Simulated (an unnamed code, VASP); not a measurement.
# Cross-check of Zr3ScN between VASP and the unnamed code, part 2 of 2

Wanted: the spread between two codes on one cell, functional and k mesh. The cell is taken from a series of runs on this material, whose earlier steps may have relaxed, scaled, displaced or heated it; both programs get it as it stands.

VASP 6.6.1 and the unnamed code.

So far: Set-up; the unnamed code: relaxation of cell and atoms, LDA.

The structure was built from a prototype and need not be the compound's stable phase.

### Step 3. VASP: relaxation of cell and atoms, LDA

Level of this step: VASP Kohn-Sham DFT of a periodic cell, LDA, VASP PAW LDA potentials, recommended; plane waves and PAW (Zr_sv, Sc_sv, N) (VASP).

The same cell, functional (in two slightly different forms), mesh and smearing now go to VASP, with its own data sets.

Lines of VASP's logs that name or quote its potential files are left out.

The input, INCAR:

```
PREC = Accurate
ENCUT = 600
EDIFF = 1E-6
ISMEAR = -1
SIGMA = 0.05
LREAL = False
LASPH = True
NELM = 100
ALGO = Normal
ISIF = 3
LWAVE = False
LCHARG = False
IBRION = 2
NSW = 70
EDIFFG = -0.02
```

The input, POSCAR:

```
Zr3ScN
1.0
    4.6353105600      0.0000000000      0.0000000000
    0.0000000000      4.6353105600      0.0000000000
    0.0000000000      0.0000000000      4.6353105600
Zr Sc N
3 1 1
Direct
    0.0000000000      0.5000000000      0.5000000000
    0.5000000000      0.5000000000      0.0000000000
    0.5000000000      0.0000000000      0.5000000000
    0.0000000000      0.0000000000      0.0000000000
    0.5000000000      0.5000000000      0.5000000000
```

The input, KPOINTS:

```
regular mesh
0
Gamma
  5 5 5
```

Potentials, in the order of the species: Zr_sv, Sc_sv and N (LDA family, release 64).

On the command line:

```bash
mpirun -np 1 vasp_std > vasp.out
```

Numbers of over 12 decimals in the logs are rounded to 6 here.

The program printed:

```text
[banner, memory and clock lines left out]
POSCAR found type information on POSCAR ZrScN
 POSCAR found :  3 types and       5 ions
 LDA part: xc-table for (Slater(with rela. corr.)+CA(PZ))
 , standard interpolation
 POSCAR, INCAR and KPOINTS ok, starting setup
 FFT: planning ... GRIDC
 FFT: planning ... GRID_SOFT
 FFT: planning ... GRID
 WAVECAR not read
 entering main loop
N       E                     dE             d eps       ncg     rms          rms(c)
DAV:   1     0.769901121208E+03    0.76990E+03   -0.26851E+04   620   0.193E+03
DAV:   2     0.307069959396E+02   -0.73919E+03   -0.73033E+03   820   0.588E+02
DAV:   3    -0.445379485473E+02   -0.75245E+02   -0.74039E+02  1104   0.164E+02
DAV:   4    -0.523943702607E+02   -0.78564E+01   -0.77298E+01  1033   0.440E+01
DAV:   5    -0.531149498350E+02   -0.72058E+00   -0.71741E+00   987   0.112E+01    0.238E+01
DAV:   6    -0.477154671096E+02    0.53995E+01   -0.35986E+01   792   0.342E+01    0.992E+00
DAV:   7    -0.475388320958E+02    0.17664E+00   -0.58164E+00  1024   0.122E+01    0.485E+00
DAV:   8    -0.474793519539E+02    0.59480E-01   -0.79940E-01   857   0.588E+00    0.161E+00
DAV:   9    -0.474544851399E+02    0.24867E-01   -0.21602E-01   978   0.273E+00    0.681E-01
DAV:  10    -0.474540899275E+02    0.39521E-03   -0.33416E-02   963   0.106E+00    0.329E-01
DAV:  11    -0.474529708452E+02    0.11191E-02   -0.13309E-02   878   0.611E-01    0.547E-02
DAV:  12    -0.474530396137E+02   -0.68768E-04   -0.10552E-03   940   0.238E-01    0.259E-02
DAV:  13    -0.474530391119E+02    0.50179E-06   -0.56915E-05   908   0.447E-02    0.541E-03
DAV:  14    -0.474530395116E+02   -0.39968E-06   -0.13777E-05   699   0.178E-02    0.333E-03
DAV:  15    -0.474530393487E+02    0.16281E-06   -0.78239E-07   499   0.733E-03
   1 F= -.47453039E+02 E0= -.47427802E+02  d E =-.474530E+02
[...]
2 F= -.47282136E+02 E0= -.47260276E+02  d E =0.170904E+00
[...]
3 F= -.47832339E+02 E0= -.47805930E+02  d E =-.379299E+00
       N       E                     dE             d eps       ncg     rms          rms(c)
DAV:   1    -0.478341536608E+02   -0.18151E-02   -0.60090E-02   778   0.234E+00    0.429E-01
DAV:   2    -0.478329496149E+02    0.12040E-02   -0.65758E-03   999   0.830E-01    0.158E-01
DAV:   3    -0.478325494203E+02    0.40019E-03   -0.20932E-03   992   0.285E-01    0.766E-02
DAV:   4    -0.478325355905E+02    0.13830E-04   -0.48927E-04   920   0.174E-01    0.496E-02
DAV:   5    -0.478325519855E+02   -0.16395E-04   -0.31231E-05  1034   0.405E-02    0.268E-02
DAV:   6    -0.478325653604E+02   -0.13375E-04   -0.42994E-05   960   0.310E-02    0.588E-03
DAV:   7    -0.478325656116E+02   -0.25112E-06   -0.13513E-06   463   0.907E-03
   4 F= -.47832566E+02 E0= -.47806177E+02  d E =-.379526E+00
[... lines that VASP prints between these steps are left out, but for these:]
 ZBRENT: interpolating
 reached required accuracy - stopping structural energy minimisation
```

Parts of OUTCAR (step 3):

```text
 ion  position               nearest neighbor table
   1  0.000  0.500  0.500-   5 2.32   5 2.32   4 3.28   2 3.28   2 3.28   4 3.28   3 3.28   4 3.28
                             4 3.28   2 3.28   3 3.28   3 3.28   2 3.28   3 3.28
   2  0.500  0.500  0.000-   5 2.32   5 2.32   4 3.28   1 3.28   1 3.28   3 3.28   3 3.28   3 3.28
                             4 3.28   3 3.28   1 3.28   4 3.28   1 3.28   4 3.28
   3  0.500  0.000  0.500-   5 2.32   5 2.32   4 3.28   1 3.28   2 3.28   4 3.28   1 3.28   2 3.28
                             2 3.28   2 3.28   1 3.28   4 3.28   4 3.28   1 3.28
   4  0.000  0.000  0.000-   1 3.28   2 3.28   3 3.28   1 3.28   3 3.28   1 3.28   2 3.28   1 3.28
                             2 3.28   3 3.28   3 3.28   2 3.28
   5  0.500  0.500  0.500-   1 2.32   2 2.32   3 2.32   2 2.32   3 2.32   1 2.32

----------------------------------------------------------------------------------------

  volume of cell :      99.5948

  direct lattice vectors                    reciprocal lattice vectors
     4.635310560  0.000000000  0.000000000     0.215735275  0.000000000  0.000000000
     0.000000000  4.635310560  0.000000000     0.000000000  0.215735275  0.000000000
     0.000000000  0.000000000  4.635310560     0.000000000  0.000000000  0.215735275

 Following reciprocal coordinates:
            Coordinates               Weight
  0.000000  0.000000  0.000000      1.000000
  0.200000  0.000000  0.000000      6.000000
  0.400000  0.000000  0.000000      6.000000
  0.200000  0.200000  0.000000     12.000000
  0.400000  0.200000  0.000000     24.000000
  0.400000  0.400000  0.000000     12.000000
  0.200000  0.200000  0.200000      8.000000
  0.400000  0.200000  0.200000     24.000000
  0.400000  0.400000  0.200000     24.000000
  0.400000  0.400000  0.400000      8.000000
[...]
9     -18.2787      2.00000
     10     -18.1563      2.00000
     11     -17.9633      2.00000
     12     -17.8931      2.00000
     13     -17.8217      2.00000
     14     -17.8151      2.00000
     15     -17.6733      2.00000
     16     -17.6091      2.00000
     17      -6.1863      2.00000
     18       4.0742      2.00000
     19       4.5810      2.00000
     20       4.8350      2.00000
     21       5.1935      2.00000
     22       6.3138      2.00000
     23       6.4867      2.00000
     24       6.8885      2.00000
     25       7.1859      2.00000
     26       7.2018      2.00000
     27       9.0486      0.00001
     28       9.9523      0.00000
     29       9.9777      0.00000
     30      10.2280      0.00000
     31      10.5355      0.00000

 k-point     5 :       0.4000    0.2000    0.0000
  band No.  band energies     occupation
      1     -39.8631      2.00000
      2     -39.7431      2.00000
      3     -39.6777      2.00000
      4     -39.6423      2.00000
      5     -18.9235      2.00000
      6     -18.8998      2.00000
      7     -18.8973      2.00000
      8     -18.4236      2.00000
      9     -18.2270      2.00000
     10     -18.1137      2.00000
     11     -18.0209      2.00000
     12     -17.9127      2.00000
     13     -17.9070      2.00000
     14     -17.7639      2.00000
     15     -17.7437      2.00000
     16     -17.6541      2.00000
     17      -5.7499      2.00000
     18       3.2827      2.00000
     19       4.2708      2.00000
     20       4.9414      2.00000
     21       5.3861      2.00000
     22       6.3248      2.00000
     23       7.2719      2.00000
     24       7.4534      2.00000
     25       7.7048      2.00000
     26       7.7403      2.00000
     27       8.4190      1.33947
     28       9.2166      0.00000
     29       9.5756      0.00000
     30      10.2012      0.00000
     31      10.2844      0.00000

 k-point     6 :       0.4000    0.4000    0.0000
  band No.  band energies     occupation
      1     -39.8550      2.00000
      2     -39.7184      2.00000
      3     -39.6851      2.00000
      4     -39.6669      2.00000
      5     -18.9320      2.00000
      6     -18.9186      2.00000
      7     -18.8798      2.00000
      8     -18.5378      2.00000
      9     -18.2388      2.00000
     10     -18.1197      2.00000
     11     -17.9339      2.00000
     12     -17.9250      2.00000
     13     -17.9003      2.00000
     14     -17.8594      2.00000
     15     -17.6675      2.00000
     16     -17.6218      2.00000
     17      -5.3193      2.00000
     18       3.0650      2.00000
     19       3.0655      2.00000
     20       4.6860      2.00000
     21       6.1521      2.00000
     22       7.0616      2.00000
     23       7.2028      2.00000
     24       7.8306      1.99999
     25       8.0519      1.99936
     26       8.0683      1.99911
     27       8.4320      1.21927
     28       8.5461      0.27496
     29       9.1406      0.00000
     30       9.7350      0.00000
     31      10.7825      0.00000

 k-point     7 :       0.2000    0.2000    0.2000
  band No.  band energies     occupation
      1     -39.8741      2.00000
      2     -39.7482      2.00000
      3     -39.6519      2.00000
      4     -39.6519      2.00000
      5     -18.9437      2.00000
      6     -18.9437      2.00000
      7     -18.8844      2.00000
      8     -18.5177      2.00000
      9     -18.1348      2.00000
     10     -18.1348      2.00000
     11     -17.9583      2.00000
     12     -17.9433      2.00000
     13     -17.9433      2.00000
     14     -17.7840      2.00000
     15     -17.6265      2.00000
     16     -17.6265      2.00000
     17      -5.9483      2.00000
     18       4.1059      2.00000
     19       4.3560      2.00000
     20       4.3560      2.00000
     21       4.9846      2.00000
     22       6.6556      2.00000
     23       6.6556      2.00000
     24       7.2537      2.00000
     25       7.3493      2.00000
     26       7.3493      2.00000
     27       9.0507      0.00001
     28       9.8276      0.00000
     29       9.8276      0.00000
     30      10.1664      0.00000
     31      10.3835      0.00000

------------------------ aborting loop because EDIFF is reached ----------------------------------------

  FORCE on cell =-STRESS in cart. coord.  units (eV):
  Direction    XX          YY          ZZ          XY          YZ          ZX
  --------------------------------------------------------------------------------------
  augment    39.43560    39.43560    39.43560     0.00000     0.00000     0.00000
  -------------------------------------------------------------------------------------
  Total       -0.0258397     -0.0258397     -0.0258397      0.0000000      0.0000000      0.0000000
  in kB       -0.4601305     -0.4601305     -0.4601305      0.0000000      0.0000000      0.0000000
  external PRESSURE =      -0.4601305 kB  Pullay stress =       0.0000000 kB

 VOLUME and BASIS-vectors are now :
 -----------------------------------------------------------------------------
  energy-cutoff  :      600.00
  volume of cell :       89.97
      direct lattice vectors                 reciprocal lattice vectors
     4.480973036  0.000000000  0.000000000     0.223165815  0.000000000  0.000000000
    -0.000000000  4.480973036  0.000000000    -0.000000000  0.223165815  0.000000000
    -0.000000000 -0.000000000  4.480973036    -0.000000000 -0.000000000  0.223165815

 POSITION                                       TOTAL-FORCE (eV/Angst)
 -----------------------------------------------------------------------------------
     -0.00000      2.24049      2.24049         0.000000      0.000000      0.000000
      2.24049      2.24049      0.00000        -0.000000     -0.000000      0.000000
      2.24049     -0.00000      2.24049        -0.000000     -0.000000      0.000000
      0.00000      0.00000      0.00000         0.000000      0.000000      0.000000
      2.24049      2.24049      2.24049        -0.000000      0.000000      0.000000
 -----------------------------------------------------------------------------------
    total drift:                                0.000000     -0.000000     -0.000000

  FREE ENERGIE OF THE ION-ELECTRON SYSTEM (eV)
  ---------------------------------------------------
  free  energy   TOTEN  =       -47.8325656116 eV

  energy  without entropy=      -47.7797889007  energy(sigma->0) =      -47.80617726

 reached required accuracy - stopping structural energy minimisation

[... 3 further parts left out ...]
```

The k-mesh is coarse for a metal.

### Step 4. Side by side

Known differences besides the potentials themselves: the two LDA forms differ slightly; the cutoff is 420 eV in the unnamed code and 600 eV in VASP; VASP's log shows a relativistic correction to its local exchange, the unnamed code's none; the unnamed code adds a Pulay correction to the stress that steers its cell, VASP none. Total energies have different zeros and are not compared.

Compared:

| quantity | unnamed code | VASP | difference |
| --- | --- | --- | --- |
| volume (Å³) | 89.75 | 89.97 | -0.25 % |
| edge a after relaxation, in the typed setting (Å) | 4.477 | 4.481 | -0.08 % |

### Step 5. Results

```
difference in volume (relaxation of cell and atoms, LDA) : -0.25 %
```

What this shows: The difference in volume is -0.25 % (relaxation of cell and atoms, LDA), within the 1.2 % picked in this series as the mark of a large difference, as far as the stopping tolerances let one tell. How closely two codes agree says nothing of how well the functional describes the real material.

[Lines on the potential files, build, host, timing and source positions are cut from VASP's logs without a mark.]

[Logs are printed without paths, hosts, clocks, repeated set-up lines and the standing remarks that a program may print on its own settings, such as how far it seeks lower states.]

[Hosts, paths, dates, database ids (printed as entryN), source tags and the programs' standing remarks are cut or masked in the printed files.]

[VASP runs that did not converge can be left out without a line of their own.]
